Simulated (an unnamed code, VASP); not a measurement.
# LaB6: VASP beside the unnamed code, part 2 of 2

Aim: how closely do two programs agree when they are given the same cell, functional and k mesh?

VASP 6.6.1 and the unnamed code.

So far. Step 2 (unnamed code: single point, PBE): The run ends at a pressure of 0.17 GPa, with forces up to 0.023 eV/Å.

### 3. VASP: single point, PBE

Level of this step: PBE; plane waves and PAW (La, B) (VASP).

The same cell, functional, mesh and smearing now go to VASP, with its own data sets and cutoff.

Lines of VASP's logs that name or quote its potential files are left out.

The input, INCAR:

```
SYSTEM = LaB6
PREC = Normal
ENCUT = 320
EDIFF = 1E-05
NELM = 120
ISMEAR = 1
SIGMA = 0.2
LREAL = Auto
ALGO = Fast
GGA = PE
NBANDS = 80
LASPH = .TRUE.
LORBIT = 11
LWAVE = .FALSE.
LCHARG = .FALSE.
KPAR = 4
```

The input, POSCAR:

```
LaB6
1.0
   -4.1540906477      4.1540906477      4.1540906477
    4.1540906477     -4.1540906477      4.1540906477
    4.1540906477      4.1540906477     -4.1540906477
La B
4 24
Direct
    0.0000000000      0.0000000000      0.0000000000
    0.5000000000      0.5000000000      0.0000000000
    0.5000000000      0.0000000000      0.5000000000
    0.0000000000      0.5000000000      0.5000000000
    0.6501086223      0.6501086223      0.5000000000
    0.1501086223      0.1501086223      0.5000000000
    0.1501086223      0.6501086223      0.0000000000
    0.6501086223      0.1501086223      0.0000000000
    0.3498913777      0.3498913777      0.5000000000
    0.8498913777      0.8498913777      0.5000000000
    0.8498913777      0.3498913777      0.0000000000
    0.3498913777      0.8498913777      0.0000000000
    0.6501086223      0.5000000000      0.6501086223
    0.1501086223      0.0000000000      0.6501086223
    0.1501086223      0.5000000000      0.1501086223
    0.6501086223      0.0000000000      0.1501086223
    0.5000000000      0.6501086223      0.6501086223
    0.0000000000      0.1501086223      0.6501086223
    0.0000000000      0.6501086223      0.1501086223
    0.5000000000      0.1501086223      0.1501086223
    0.3498913777      0.5000000000      0.3498913777
    0.8498913777      0.0000000000      0.3498913777
    0.8498913777      0.5000000000      0.8498913777
    0.3498913777      0.0000000000      0.8498913777
    0.5000000000      0.3498913777      0.3498913777
    0.0000000000      0.8498913777      0.3498913777
    0.0000000000      0.3498913777      0.8498913777
    0.5000000000      0.8498913777      0.8498913777
```

The input, KPOINTS:

```
Automatic mesh
0
Gamma
4 4 4
0 0 0
```

PAW data sets: La and B (PBE family, release 64).

On the command line:

```sh
$ mpirun -np 4 vasp_std
```

Numbers of over 12 decimals in the logs are rounded to 6 here.

The program printed:

```text
[banner, memory and clock lines left out]
running    4 mpi-ranks, on    1 nodes
 distrk:  each k-point on    1 cores,    4 groups
 distr:  one band on    1 cores,    1 groups

 POSCAR found type information on POSCAR LaB
 POSCAR found :  2 types and      28 ions
 LDA part: xc-table for (Slater+PW92), standard interpolation
 POSCAR, INCAR and KPOINTS ok, starting setup
 FFT: planning ... GRIDC
 FFT: planning ... GRID_SOFT
 FFT: planning ... GRID
 WAVECAR not read
 entering main loop
       N       E                     dE             d eps       ncg     rms          rms(c)
DAV:   1     0.105544623527E+04    0.10554E+04   -0.29615E+04  1288   0.125E+03
DAV:   2     0.104539346360E+03   -0.95091E+03   -0.86019E+03  1552   0.329E+02
DAV:   3    -0.181466103187E+03   -0.28601E+03   -0.27330E+03  1896   0.164E+02
DAV:   4    -0.211296860020E+03   -0.29831E+02   -0.29095E+02  2184   0.786E+01
DAV:   5    -0.213327674260E+03   -0.20308E+01   -0.20064E+01  2416   0.210E+01    0.187E+01
RMM:   6    -0.196916383534E+03    0.16411E+02   -0.37229E+01  1881   0.198E+01    0.100E+01
RMM:   7    -0.196130485730E+03    0.78590E+00   -0.32362E+01  2175   0.136E+01    0.448E+00
RMM:   8    -0.195792065665E+03    0.33842E+00   -0.68312E+00  1847   0.114E+01    0.290E+00
RMM:   9    -0.195869805162E+03   -0.77739E-01   -0.11637E+00  2181   0.249E+00    0.168E+00
RMM:  10    -0.195786992398E+03    0.82813E-01   -0.12034E+00  2160   0.381E+00    0.417E-01
RMM:  11    -0.195820858991E+03   -0.33867E-01   -0.40044E-01  2347   0.146E+00    0.447E-01
RMM:  12    -0.195835437488E+03   -0.14578E-01   -0.17734E-01  2460   0.856E-01    0.470E-01
RMM:  13    -0.195829788709E+03    0.56488E-02   -0.98578E-02  2284   0.824E-01    0.287E-01
RMM:  14    -0.195832149127E+03   -0.23604E-02   -0.13126E-01  2293   0.957E-01    0.380E-02
[...]
RMM:  38    -0.195854690750E+03   -0.31283E-04   -0.34120E-04  1559   0.541E-02    0.429E-02
RMM:  39    -0.195854714667E+03   -0.23918E-04   -0.26415E-04  1500   0.531E-02    0.445E-02
RMM:  40    -0.195854736320E+03   -0.21652E-04   -0.23558E-04  1471   0.504E-02    0.458E-02
RMM:  41    -0.195854751616E+03   -0.15297E-04   -0.17532E-04  1452   0.452E-02    0.463E-02
RMM:  42    -0.195854766349E+03   -0.14733E-04   -0.15968E-04  1427   0.413E-02    0.474E-02
RMM:  43    -0.195854777893E+03   -0.11544E-04   -0.12678E-04  1410   0.401E-02    0.483E-02
RMM:  44    -0.195854788152E+03   -0.10260E-04   -0.11321E-04  1357   0.343E-02    0.492E-02
RMM:  45    -0.195854795093E+03   -0.69406E-05   -0.83807E-05  1350   0.347E-02
   1 F= -.19585480E+03 E0= -.19584741E+03  d E =-.221595E-01
```

Parts of OUTCAR (step 3):

```text
ion  position               nearest neighbor table
   1  0.000  0.000  0.000-
   2  0.500  0.500  0.000-
   3  0.500  0.000  0.500-
   4  0.000  0.500  0.500-
   5  0.650  0.650  0.500-  10 1.66  13 1.76  17 1.76  21 1.76  25 1.76
   6  0.150  0.150  0.500-   9 1.66  14 1.76  18 1.76  22 1.76  26 1.76
   7  0.150  0.650  0.000-  12 1.66  15 1.76  19 1.76  23 1.76  27 1.76
   8  0.650  0.150  0.000-  11 1.66  16 1.76  20 1.76  24 1.76  28 1.76
   9  0.350  0.350  0.500-   6 1.66  21 1.76  25 1.76  13 1.76  17 1.76
  10  0.850  0.850  0.500-   5 1.66  22 1.76  26 1.76  14 1.76  18 1.76
  11  0.850  0.350  0.000-   8 1.66  23 1.76  27 1.76  15 1.76  19 1.76
  12  0.350  0.850  0.000-   7 1.66  24 1.76  28 1.76  16 1.76  20 1.76
  13  0.650  0.500  0.650-  23 1.66  17 1.76   5 1.76  25 1.76   9 1.76
  14  0.150  0.000  0.650-  24 1.66  18 1.76   6 1.76  26 1.76  10 1.76
  15  0.150  0.500  0.150-  21 1.66  19 1.76   7 1.76  27 1.76  11 1.76
  16  0.650  0.000  0.150-  22 1.66  20 1.76   8 1.76  28 1.76  12 1.76
  17  0.500  0.650  0.650-  28 1.66  13 1.76  21 1.76   5 1.76   9 1.76
  18  0.000  0.150  0.650-  27 1.66  14 1.76  22 1.76   6 1.76  10 1.76
  19  0.000  0.650  0.150-  26 1.66  15 1.76  23 1.76   7 1.76  11 1.76
  20  0.500  0.150  0.150-  25 1.66  16 1.76  24 1.76   8 1.76  12 1.76
  21  0.350  0.500  0.350-  15 1.66   9 1.76  17 1.76  25 1.76   5 1.76
  22  0.850  0.000  0.350-  16 1.66  10 1.76  18 1.76  26 1.76   6 1.76
  23  0.850  0.500  0.850-  13 1.66  11 1.76  19 1.76  27 1.76   7 1.76
  24  0.350  0.000  0.850-  14 1.66  12 1.76  20 1.76  28 1.76   8 1.76
  25  0.500  0.350  0.350-  20 1.66  13 1.76   9 1.76  21 1.76   5 1.76
  26  0.000  0.850  0.350-  19 1.66  14 1.76  10 1.76  22 1.76   6 1.76
  27  0.000  0.350  0.850-  18 1.66  15 1.76  11 1.76  23 1.76   7 1.76
  28  0.500  0.850  0.850-  17 1.66  16 1.76  12 1.76  24 1.76   8 1.76

  LATTYP: Found a body centered cubic cell.
 ALAT       =     8.3081812954

 Subroutine GETGRP returns: Found 48 space group operations
 (whereof 48 operations were pure point group operations)

The static configuration has the point symmetry O_h .

 Found      8 irreducible k-points:

   k-points           NKPTS =      8   k-points in BZ     NKDIM =      8   number of bands    NBANDS=     80

   dimension x,y,z NGX =    32 NGY =   32 NGZ =   32
   dimension x,y,z NGXF=    64 NGYF=   64 NGZF=   64

   ENCUT  =  320.0 eV  23.52 Ry    4.85 a.u.  10.49 10.49 10.49*2*pi/ulx,y,z

   NELECT =     116.0000    total number of electrons

 k-points in reciprocal lattice and weights: Automatic mesh
   0.00000000  0.00000000  0.00000000       0.016
   0.25000000  0.00000000  0.00000000       0.188
   0.50000000  0.00000000  0.00000000       0.094
   0.25000000  0.25000000  0.00000000       0.375
   0.25000000  0.25000000  0.25000000       0.031
  -0.25000000  0.25000000  0.25000000       0.094
   0.50000000  0.50000000  0.25000000       0.188
   0.50000000  0.50000000  0.50000000       0.016

 average (electrostatic) potential at core
       1 -95.8435       2 -95.8435       3 -95.8435       4 -95.8435       5 -24.0147
       6 -24.0147       7 -24.0147       8 -24.0147       9 -24.0147      10 -24.0147
      11 -24.0147      12 -24.0147      13 -24.0147      14 -24.0147      15 -24.0147
      16 -24.0147      17 -24.0147      18 -24.0147      19 -24.0147      20 -24.0147
      21 -24.0147      22 -24.0147      23 -24.0147      24 -24.0147      25 -24.0147
      26 -24.0147      27 -24.0147      28 -24.0147

 E-fermi :   8.4914

 k-point     1 :       0.0000    0.0000    0.0000
  band No.  band energies     occupation
    ...
     52       5.6959      2.00000
     53       5.6959      2.00000
     54       6.7210      2.00000
     55       6.7210      2.00000
     56       6.7211      2.00000
     57       8.7998     -0.05147
     58       8.7998     -0.05146
     59       8.7998     -0.05146
     60       9.6093     -0.00000
     61       9.6093     -0.00000
    ...

 k-point     2 :       0.2500    0.0000    0.0000
  band No.  band energies     occupation
    ...
     52       5.7936      2.00000
     53       5.7936      2.00000
     54       5.8455      2.00000
     55       5.9839      2.00000
     56       6.7471      2.00000
     57       8.5700      0.38825
     58       8.6727     -0.02505
     59       9.0780     -0.00027
     60       9.1061     -0.00012
     61       9.2207     -0.00000
    ...

 k-point     3 :       0.5000    0.0000    0.0000
  band No.  band energies     occupation
    ...
     54       5.8669      2.00000
     55       6.1539      2.00000
     56       6.1539      2.00000
     57       8.5316      0.66670
     58       8.5316      0.66670
     59       8.6805     -0.03711
     60       8.6805     -0.03711
     61       9.0127     -0.00142
     62       9.0127     -0.00142
     63      10.1430     -0.00000
    ...

  Total       -1.8445238     -1.8445238     -1.8445238      0.0000000      0.0000000      0.0000000
  in kB      -10.3063990    -10.3063990    -10.3063990      0.0000000      0.0000000      0.0000000
  external PRESSURE =     -10.3063990 kB  Pullay stress =       0.0000000 kB

  energy-cutoff  :      320.00
  volume of cell :      286.74
      direct lattice vectors                 reciprocal lattice vectors
    -4.154090648  4.154090648  4.154090648     0.000000000  0.120363286  0.120363286
     4.154090648 -4.154090648  4.154090648     0.120363286  0.000000000  0.120363286
     4.154090648  4.154090648 -4.154090648     0.120363286  0.120363286  0.000000000

 POSITION                                       TOTAL-FORCE (eV/Angst)
 -----------------------------------------------------------------------------------
      0.00000      0.00000      0.00000        -0.000000      0.000000      0.000000
      0.00000      0.00000      4.15409        -0.000000      0.000000      0.000000
      0.00000      4.15409      0.00000        -0.000000      0.000000      0.000000
      4.15409      0.00000      0.00000        -0.000000      0.000000      0.000000
      2.07705      2.07705      3.32417        -0.000000      0.000000      0.006017
      2.07705      2.07705     -0.82992        -0.000000      0.000000      0.006017
      2.07705     -2.07705      3.32417        -0.000000      0.000000      0.006017
     -2.07705      2.07705      3.32417        -0.000000      0.000000      0.006017
      2.07705      2.07705      0.82992        -0.000000      0.000000     -0.006017
      2.07705      2.07705      4.98401        -0.000000      0.000000     -0.006017
     -2.07705      2.07705      4.98401        -0.000000      0.000000     -0.006017
      2.07705     -2.07705      4.98401        -0.000000      0.000000     -0.006017
      2.07705      3.32417      2.07705        -0.000000      0.006017      0.000000
      2.07705      3.32417     -2.07705        -0.000000      0.006017      0.000000
      2.07705     -0.82992      2.07705        -0.000000      0.006017      0.000000
     -2.07705      3.32417      2.07705        -0.000000      0.006017      0.000000
      3.32417      2.07705      2.07705         0.006017      0.000000      0.000000
      3.32417      2.07705     -2.07705         0.006017      0.000000      0.000000
      3.32417     -2.07705      2.07705         0.006017      0.000000      0.000000
     -0.82992      2.07705      2.07705         0.006017      0.000000      0.000000
      2.07705      0.82992      2.07705        -0.000000     -0.006017      0.000000
     -2.07705      4.98401      2.07705        -0.000000     -0.006017      0.000000
      2.07705      4.98401      2.07705        -0.000000     -0.006017      0.000000
      2.07705      4.98401     -2.07705        -0.000000     -0.006017      0.000000
      0.82992      2.07705      2.07705        -0.006017      0.000000      0.000000
      4.98401     -2.07705      2.07705        -0.006017      0.000000      0.000000
      4.98401      2.07705     -2.07705        -0.006017      0.000000      0.000000
      4.98401      2.07705      2.07705        -0.006017      0.000000      0.000000
 -----------------------------------------------------------------------------------
    total drift:                                0.000000      0.000000      0.000000

  FREE ENERGIE OF THE ION-ELECTRON SYSTEM (eV)
  ---------------------------------------------------
  free  energy   TOTEN  =      -195.8547950928 eV

  energy  without entropy=     -195.8326355914  energy(sigma->0) =     -195.84740859

 total charge
# of ion       s       p       d       f       tot
--------------------------------------------------
    1        1.992   5.660   0.635   0.227   8.514
    2        1.992   5.660   0.635   0.227   8.514
    3        1.992   5.660   0.635   0.227   8.514
    4        1.992   5.660   0.635   0.227   8.514
    5        0.699   1.370   0.000   0.000   2.069
    6        0.699   1.370   0.000   0.000   2.069
    7        0.699   1.370   0.000   0.000   2.069
    8        0.699   1.370   0.000   0.000   2.069
    9        0.699   1.370   0.000   0.000   2.069
   10        0.699   1.370   0.000   0.000   2.069
   11        0.699   1.370   0.000   0.000   2.069
   12        0.699   1.370   0.000   0.000   2.069
   13        0.699   1.370   0.000   0.000   2.069
   14        0.699   1.370   0.000   0.000   2.069
   15        0.699   1.370   0.000   0.000   2.069
   16        0.699   1.370   0.000   0.000   2.069
   17        0.699   1.370   0.000   0.000   2.069
   18        0.699   1.370   0.000   0.000   2.069
   19        0.699   1.370   0.000   0.000   2.069
   20        0.699   1.370   0.000   0.000   2.069
   21        0.699   1.370   0.000   0.000   2.069
   22        0.699   1.370   0.000   0.000   2.069
   23        0.699   1.370   0.000   0.000   2.069
   24        0.699   1.370   0.000   0.000   2.069
   25        0.699   1.370   0.000   0.000   2.069
   26        0.699   1.370   0.000   0.000   2.069
   27        0.699   1.370   0.000   0.000   2.069
   28        0.699   1.370   0.000   0.000   2.069
--------------------------------------------------
tot         24.754  55.511   2.539   0.908  83.712

[... 3 further parts left out ...]
```

The run ends at a pressure of -1.03 GPa, with forces up to 0.0060 eV/Å.

### 4. Differences

Known differences besides the PAW data sets themselves: the cutoff is 420 eV in the unnamed code and 320 eV in VASP (PREC = Normal, projectors in real space). Total energies have different zeros and are not compared.

Both answers:

```csv
quantity,unnamed code,VASP,difference
pressure (GPa),0.17,-1.03,+1.20
```

At this near-relaxed geometry the largest component of a force difference is 29 meV/Å. The unnamed code's pressure holds a Pulay correction of 0.25 GPa; VASP's holds none.

### 5. Looking for the cause

The difference is large enough to ask for its cause, so further runs change the set-up of one program at a time, as the table lists.

```csv
run,r.m.s. force difference (meV/Å)
as above,15
The unnamed code's larger PAW set (cutoff 760 eV),15
```

The further unnamed-code run took 19 s on 8 threads of Arm Neoverse N1, shared host.

### 6. What came out

```json
{"r.m.s. force difference (single point, PBE)": "15 meV/Å", "difference in pressure (single point, PBE)": "1.2 GPa"}
```

What this shows: The r.m.s. force difference is 15 meV/Å (single point, PBE), beyond the 12 meV/Å picked in this series as the mark of a large difference. Also far apart in the single point, PBE pair: the difference in pressure, 1.2 GPa. For single point, PBE: no further run halves the r.m.s. force difference; only the unnamed code's side was varied. 1 further run on this material is not shown. Differences of this kind measure data sets and numerical settings, not the functional's error against experiment.

[Lines on the potential files, build, host, timing and source positions are cut from VASP's logs without a mark.]

[Logs are printed without paths, hosts, clocks, repeated set-up lines and the standing remarks that a program may print on its own settings, such as how far it seeks lower states.]

[Hosts, paths, dates, database ids (printed as entryN), source tags and the programs' standing remarks are cut or masked in the printed files.]
